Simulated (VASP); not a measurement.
# NaBF4 (Cmcm) in VASP: single point with PBEsol

Aim: the single point of NaBF4 with PBEsol.

All numbers are computed with VASP 6.6.1; they aren't measurements. Logs are shortened: lines on timing, memory, paths and dates and some standing lists are left out, and cuts for length are marked.

### 1 The cell of the first run

Symmetry: Cmcm, No. 63, orthorhombic system. Conventional cell: a = 6.837 Å, b = 6.262 Å, c = 6.792 Å, α = 90.00°, β = 90.00°, γ = 90.00°. Na (site symmetry m2m) has 8 F at 2.30 to 2.61 Å and 2 B at 3.10 to 3.17 Å within 3.2 Å. Within 1.9 Å of B (site symmetry m2m) lie 4 F at 1.39 Å. F (site symmetry m) has 1 B at 1.39 Å within 1.9 Å. Within 1.9 Å of F (site symmetry m) lie 1 B at 1.39 Å.

### 2 Single point, PBEsol

Input file INCAR:

```
SYSTEM = NaBF4
PREC = Accurate
ENCUT = 520
EDIFF = 1E-7
ISMEAR = 0
SIGMA = 0.1
LREAL = .False.
LASPH = .True.
NELM = 80
ALGO = Normal
ISIF = 2
LWAVE = .False.
LCHARG = .False.
GGA = PS
NBANDS = 50
```

Input file KPOINTS:

```
regular mesh
0
Gamma
  4 4 4
  0 0 0
```

Input file POSCAR:

```
NaBF4
1.0
    3.4184000000     -3.1309500000      0.0000000000
    3.4184000000      3.1309500000      0.0000000000
    0.0000000000      0.0000000000      6.7916000000
Na B F
2 2 8
Direct
    0.3448000000      0.6552000000      0.2500000000
    0.6552000000      0.3448000000      0.7500000000
    0.8392000000      0.1608000000      0.2500000000
    0.1608000000      0.8392000000      0.7500000000
    0.7080000000      0.2920000000      0.0846000000
    0.2920000000      0.7080000000      0.5846000000
    0.2920000000      0.7080000000      0.9154000000
    0.7080000000      0.2920000000      0.4154000000
    0.1332000000      0.1956000000      0.2500000000
    0.8668000000      0.8044000000      0.7500000000
    0.1956000000      0.1332000000      0.7500000000
    0.8044000000      0.8668000000      0.2500000000
```

Potentials or basis: VASP PAW PBE potentials, release 64 (Na_pv, B, F).

On the command line:

```console
cat potpaw_PBE.64/Na_pv/POTCAR potpaw_PBE.64/B/POTCAR potpaw_PBE.64/F/POTCAR > POTCAR
mpirun -np 1 vasp_std > vasp.out
```

OUTCAR:

```text
SYSTEM = NaBF4
   PREC = Accurate
   ENCUT = 520
   EDIFF = 1E-7
   ISMEAR = 0
   LREAL = .False.
   LASPH = .True.
   NELM = 80
   ISIF = 2
   GGA = PS

 ion  position               nearest neighbor table
   1  0.345  0.655  0.250-   6 2.30   7 2.30
   2  0.655  0.345  0.750-   5 2.30   8 2.30
   3  0.839  0.161  0.250-   9 1.39  12 1.39   5 1.39   8 1.39
   4  0.161  0.839  0.750-  10 1.39  11 1.39   6 1.39   7 1.39
   5  0.708  0.292  0.085-   3 1.39   2 2.30
   6  0.292  0.708  0.585-   4 1.39   1 2.30
   7  0.292  0.708  0.915-   4 1.39   1 2.30
   8  0.708  0.292  0.415-   3 1.39   2 2.30
   9  0.133  0.196  0.250-   3 1.39
  10  0.867  0.804  0.750-   4 1.39
  11  0.196  0.133  0.750-   4 1.39
  12  0.804  0.867  0.250-   3 1.39

  LATTYP: Found a base centered orthorhombic cell.
 ALAT       =     6.2619000000
 B/A-ratio  =     1.0918091953
 C/A-ratio  =     1.0845909389

  Lattice vectors:

 A1 = (  -3.4184000000,  -3.1309500000,   0.0000000000)
 A2 = (   3.4184000000,  -3.1309500000,   0.0000000000)
 A3 = (   0.0000000000,   0.0000000000,   6.7916000000)

Analysis of symmetry for initial positions (statically):
=====================================================================
 Subroutine PRICEL returns:
 Original cell was already a primitive cell.

 Routine SETGRP: Setting up the symmetry group for a
 base centered orthorhombic supercell.

 Subroutine GETGRP returns: Found  8 space group operations
 (whereof  4 operations were pure point group operations)
 out of a pool of  8 trial point group operations.

The static configuration has the point symmetry C_2h.
 The point group associated with its full space group is D_2h.

Analysis of symmetry for dynamics (positions and initial velocities):
=====================================================================
 Subroutine PRICEL returns:
 Original cell was already a primitive cell.

 Routine SETGRP: Setting up the symmetry group for a
 base centered orthorhombic supercell.

 Subroutine GETGRP returns: Found  8 space group operations
 (whereof  4 operations were pure point group operations)
 out of a pool of  8 trial point group operations.

The dynamic configuration has the point symmetry C_2h.
 The point group associated with its full space group is D_2h.

 Subroutine INISYM returns: Found  8 space group operations
 (whereof  4 operations are pure point group operations),
 and found     1 'primitive' translations

----------------------------------------------------------------------------------------

                                     Primitive cell

  volume of cell :     145.3788

  direct lattice vectors                    reciprocal lattice vectors
     3.418400000 -3.130950000  0.000000000     0.146267260 -0.159695939  0.000000000
     3.418400000  3.130950000  0.000000000     0.146267260  0.159695939  0.000000000
     0.000000000  0.000000000  6.791600000     0.000000000  0.000000000  0.147240709

  length of vectors
     4.635548130  4.635548130  6.791600000     0.216556930  0.216556930  0.147240709

  position of ions in fractional coordinates (direct lattice)
     0.344800000  0.655200000  0.250000000
     0.655200000  0.344800000  0.750000000
     0.839200000  0.160800000  0.250000000
     0.160800000  0.839200000  0.750000000
     0.708000000  0.292000000  0.084600000
     0.292000000  0.708000000  0.584600000
     0.292000000  0.708000000  0.915400000
     0.708000000  0.292000000  0.415400000
     0.133200000  0.195600000  0.250000000
     0.866800000  0.804400000  0.750000000
     0.195600000  0.133200000  0.750000000
     0.804400000  0.866800000  0.250000000

  ion indices of the primitive-cell ions
   primitive index   ion index
                 1           1
                 2           2
                 3           3
                 4           4
                 5           5
                 6           6
                 7           7
                 8           8
                 9           9
                10          10
                11          11
                12          12

----------------------------------------------------------------------------------------

 KPOINTS: regular mesh

Automatic generation of k-mesh.
 Grid dimensions read from file:
 generate k-points for:    4    4    4

 Generating k-lattice:

  Cartesian coordinates                     Fractional coordinates (reciprocal lattice)
     0.036566815 -0.039923985  0.000000000     0.250000000  0.000000000  0.000000000
     0.036566815  0.039923985  0.000000000     0.000000000  0.250000000  0.000000000
     0.000000000  0.000000000  0.036810177     0.000000000  0.000000000  0.250000000

  Length of vectors
     0.054139233  0.054139233  0.036810177

  Shift w.r.t. Gamma in fractional coordinates (k-lattice)
     0.000000000  0.000000000  0.000000000

 Subroutine IBZKPT returns following result:
 ===========================================

 Found     21 irreducible k-points:

 Following reciprocal coordinates:
            Coordinates               Weight
  0.000000  0.000000  0.000000      1.000000
  0.250000  0.000000  0.000000      4.000000
  0.500000  0.000000  0.000000      2.000000
  0.250000  0.250000  0.000000      2.000000
  0.500000  0.250000  0.000000      4.000000
 -0.250000  0.250000  0.000000      2.000000
[... 13 lines left out ...]
 -0.250000  0.250000  0.500000      2.000000
  0.500000  0.500000  0.500000      1.000000
   k-points           NKPTS =     21   k-points in BZ     NKDIM =     21   number of bands    NBANDS=     50
   number of dos      NEDOS =    301   number of ions     NIONS =     12
   total plane-waves  NPLWV =  69984
   dimension x,y,z NGX =    36 NGY =   36 NGZ =   54
   dimension x,y,z NGXF=    72 NGYF=   72 NGZF=  108
   ions per type =               2   2   8
   NGX,Y,Z   is equivalent  to a cutoff of  12.91, 12.91, 13.22 a.u.
   NGXF,Y,Z  is equivalent  to a cutoff of  25.82, 25.82, 26.44 a.u.
 SYSTEM =  NaBF4
   PREC   = accura    normal or accurate (medium, high low for compatibility)
   ISTART =      0    job   : 0-new  1-cont  2-samecut
   ICHARG =      2    charge: 1-file 2-atom 10-const
   ISPIN  =      1    spin polarized calculation?
   LNONCOLLINEAR =      F non collinear calculations
   LSORBIT =      F    spin-orbit coupling
   LASPH  =      T    aspherical Exc in radial PAW
   ENCUT  =  520.0 eV  38.22 Ry    6.18 a.u.   8.62  8.62 12.63*2*pi/ulx,y,z
   NELM   =     80;   NELMIN=  2; NELMDL= -5     # of ELM steps
   EDIFF  = 0.1E-06   stopping-criterion for ELM
   LREAL  =      F    real-space projection
   EDIFFG = 0.1E-05   stopping-criterion for IOM
   NSW    =      0    number of steps for IOM
   IBRION =     -1    ionic relax: 0-MD 1-quasi-New 2-CG
   NFREE  =      0    steps in history (QN), initial steepest desc. (CG)
   ISIF   =      2    stress and relaxation
   ISYM   =      2    0-nonsym 1-usesym 2-fastsym
   POTIM  = 0.5000    time-step for ionic-motion
   TEBEG  =    0.0;   TEEND  =   0.0 temperature during run
   PSTRESS=    0.0 pullay stress
   NELECT =      76.0000    total number of electrons
   NUPDOWN=      -1.0000    fix difference up-down
   EMIN   =  10.00;   EMAX   =-10.00  energy-range for DOS
   EFERMI =   0.00;   METHOD = LEGACY
   ISMEAR =     0;   SIGMA  =   0.10  broadening in eV -4-tet -1-fermi 0-gaus
   EFERMI_NEDOS =   21; number of points for ismear=-14 and -15
   IALGO  =     38    algorithm
   IMIX   =      4    mixing-type and parameters
     AMIX     =   0.40;   BMIX     =  1.00
     AMIX_MAG =   1.60;   BMIX_MAG =  1.00
  volume/ion in A,a.u.               =      12.11        81.76
  Fermi-wavevector in a.u.,A,eV,Ry     =   1.318800  2.492171 23.663713  1.739234
  Thomas-Fermi vector in A             =   2.448744
   LORBIT       =      0    0 simple, 1 ext, 2 COOP (PROOUT), +10 PAW based schemes
   GGA     = PS    functional components
   LHFCALC =     F    Hartree Fock is set to
   AEXX    =    0.0000 exact exchange contribution
   IVDW    =     0    specifies the selected vdW correction
   LEPSILON=     F    determine dielectric tensor
   LRPA    =     F    only Hartree local field effects (RPA)
 non-spin polarized calculation
 Gauss-broadening in eV      SIGMA  =   0.10
  energy-cutoff  :      520.00
  volume of cell :      145.38
 maximum number of plane-waves:      3951
 NGX is ok and might be reduce to    36
   NGX = 17   NGY = 17   NGZ = 25

 number of electron      76.0000062 magnetization

 Free energy of the ion-electron system (eV)
  ---------------------------------------------------
  ext. energy  EPLUGINS =         0.00000000
  ---------------------------------------------------
  free energy    TOTEN  =       -67.87579360 eV

  energy without entropy =      -67.87579360  energy(sigma->0) =      -67.87579360

 E-fermi :  -2.8462     XC(G=0):  -8.8227

 val. band max:       -3.2773691634   @ k =   0.5000   0.5000   0.0000
 cond. band min:       4.6782001178   @ k =   0.0000   0.0000   0.0000
 fundamental gap:      7.9555692812
 Fermi energy:        -2.8461571172

 k-point     1 :       0.0000    0.0000    0.0000
  band No.  band energies     occupation
      1     -25.5108      2.00000
      2     -25.4046      2.00000
      3     -23.9327      2.00000
      4     -23.8864      2.00000
      5     -23.8656      2.00000
      6     -23.8054      2.00000
[... 42 lines left out ...]
     49      12.4167      0.00000
     50      12.5577      0.00000

 k-point     2 :       0.2500    0.0000    0.0000
  band No.  band energies     occupation
      1     -25.4805      2.00000
      2     -25.3987      2.00000
      3     -23.9274      2.00000
      4     -23.9225      2.00000
      5     -23.8811      2.00000
      6     -23.8134      2.00000
[... 999 lines left out ...]
 k-point    21 :       0.5000    0.5000    0.5000
  band No.  band energies     occupation
      1     -25.3685      2.00000
      2     -25.3685      2.00000
      3     -23.9973      2.00000
      4     -23.9973      2.00000
      5     -23.8611      2.00000
      6     -23.8611      2.00000
[... 42 lines left out ...]
     49      12.1299      0.00000
     50      12.1299      0.00000

------------------------ aborting loop because EDIFF is reached ----------------------------------------

  FORCE on cell =-STRESS in cart. coord.  units (eV):
  Direction    XX          YY          ZZ          XY          YZ          ZX
  --------------------------------------------------------------------------------------
  -------------------------------------------------------------------------------------
  Total        3.1385965      2.6709956      3.0976937      0.0000000     -0.0000000      0.0000000
  in kB       34.5895535     29.4362615     34.1387762      0.0000000     -0.0000000      0.0000000
  external PRESSURE =      32.7215304 kB  Pullay stress =       0.0000000 kB

 VOLUME and BASIS-vectors are now :
 -----------------------------------------------------------------------------
  energy-cutoff  :      520.00
  volume of cell :      145.38
      direct lattice vectors                 reciprocal lattice vectors
     3.418400000 -3.130950000  0.000000000     0.146267260 -0.159695939  0.000000000
     3.418400000  3.130950000  0.000000000     0.146267260  0.159695939  0.000000000
     0.000000000  0.000000000  6.791600000     0.000000000  0.000000000  0.147240709

 POSITION                                       TOTAL-FORCE (eV/Angst)
 -----------------------------------------------------------------------------------
      3.41840      0.97185      1.69790         0.000000     -0.012096     -0.000000
      3.41840     -0.97185      5.09370         0.000000      0.012096     -0.000000
      3.41840     -2.12404      1.69790         0.000000      0.015632     -0.000000
      3.41840      2.12404      5.09370         0.000000     -0.015632     -0.000000
      3.41840     -1.30248      0.57457         0.000000      0.498167     -0.711423
      3.41840      1.30248      3.97037         0.000000     -0.498167     -0.711423
      3.41840      1.30248      6.21703         0.000000     -0.498167      0.711423
      3.41840     -1.30248      2.82123         0.000000      0.498167      0.711423
      1.12397      0.19537      1.69790         0.807738     -0.513074     -0.000000
      5.71283     -0.19537      5.09370        -0.807738      0.513074     -0.000000
      1.12397     -0.19537      5.09370         0.807738      0.513074     -0.000000
      5.71283      0.19537      1.69790        -0.807738     -0.513074     -0.000000
 -----------------------------------------------------------------------------------
    total drift:                                0.000000     -0.000000      0.000000

  FREE ENERGIE OF THE ION-ELECTRON SYSTEM (eV)
  ---------------------------------------------------
  free  energy   TOTEN  =       -67.8757936016 eV

  energy  without entropy=      -67.8757936015  energy(sigma->0) =      -67.87579360
```

It took 2 min on 1 thread of Intel Xeon Platinum 8259CL at 2.50GHz (Skylake/Cascade Lake), shared host; peak memory 0.31 GiB.

Results:

- Free energy: -67.8758 eV
- Pressure: 3.3 GPa
- Largest force: 0.957 eV/Å
- Band gap on the k mesh: 7.96 eV (least direct gap 8.18 eV)

Forces on the atoms (eV/Å):
```
Na   0.000 -0.012  0.000
Na   0.000  0.012  0.000
B    0.000  0.016  0.000
B    0.000 -0.016  0.000
F    0.000  0.498 -0.711
F    0.000 -0.498 -0.711
F    0.000 -0.498  0.711
F    0.000  0.498  0.711
F    0.808 -0.513  0.000
F   -0.808  0.513  0.000
F    0.808  0.513  0.000
F   -0.808 -0.513  0.000
```

Caveat: the cell stands under pressure; the PAW data sets were made with another functional, which shifts forces and pressure a little. A k mesh can miss the band edges.
